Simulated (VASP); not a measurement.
Wanted: the native input for a VASP 6.6.1 run.

```
Task                   : md scan
Functional             : r2SCAN
Potentials or basis    : VASP PAW PBE potentials, release 64 (S, Mg)
Cutoff                 : 260 eV
k mesh                 : 5 × 5 × 5
Occupations            : gaussian, width 0.03 eV
Spin                   : no spin polarisation
Mode name              : optical mode at Gamma along x
Step ang               : 0.04
Start ang              : -0.16
Mode mass amu          : 13.8245
Ladder                 : scan
Ladder role            : point
Ladder axis            : step (A)
Ladder value           : 0.04
Further INCAR settings : ALGO = Normal; EDIFF = 1e-07; ISYM = 0; IBRION = 0; POTIM = 1; NSW = 9
```

The structure of MgS (Niningerite) lies in POSCAR:

```
MgS
1.0
    0.0000000000      2.6016500000      2.6016500000
    2.6016500000      0.0000000000      2.6016500000
    2.6016500000      2.6016500000      0.0000000000
S Mg
1 1
Direct
    0.5132595025      0.4867404975      0.4867404975
   -0.0174902140      0.0174902140      0.0174902140

    0.0172482924   0.0000000000   0.0000000000
   -0.0227517076   0.0000000000   0.0000000000
```

These files were run (other wordings do the same):

INCAR

```
SYSTEM = MgS
METAGGA  = R2SCAN         ! meta-GGA
LMIXTAU  = .TRUE.       
PREC     = Accurate       ! precision mode
ENCUT    = 260            ! plane-wave cutoff, eV
EDIFF    = 1E-7           ! SCF threshold, eV
ALGO     = Normal         ! electronic algorithm
LREAL    = .FALSE.        ! projectors in reciprocal space
LASPH    = .TRUE.         ! aspherical terms in the spheres
ISMEAR   = 0              ! smearing method
SIGMA    = 0.03           ! smearing width, eV
ISYM     = 0            
LWAVE    = .FALSE.        ! write WAVECAR
LCHARG   = .FALSE.        ! write CHGCAR
IBRION   = 0              ! ionic algorithm
SMASS    = -2           
POTIM    = 1              ! step
NSW      = 9              ! ionic steps
NELMIN   = 4            
KPAR     = 2
```

KPOINTS

```
Automatic mesh
0
Gamma
  5 5 5
  0 0 0
```

Potentials or basis: VASP PAW PBE potentials, release 64 (S, Mg).

The run is started by

```sh
$ cat potpaw_PBE.64/S/POTCAR potpaw_PBE.64/Mg/POTCAR > POTCAR
$ mpirun -np 2 vasp_std > vasp.out
```

Run time: 44 s on 2 MPI ranks on Intel(R) Xeon(R) 6975P-C (Granite Rapids), with other jobs on the host, peak memory 0.13 GiB a rank.
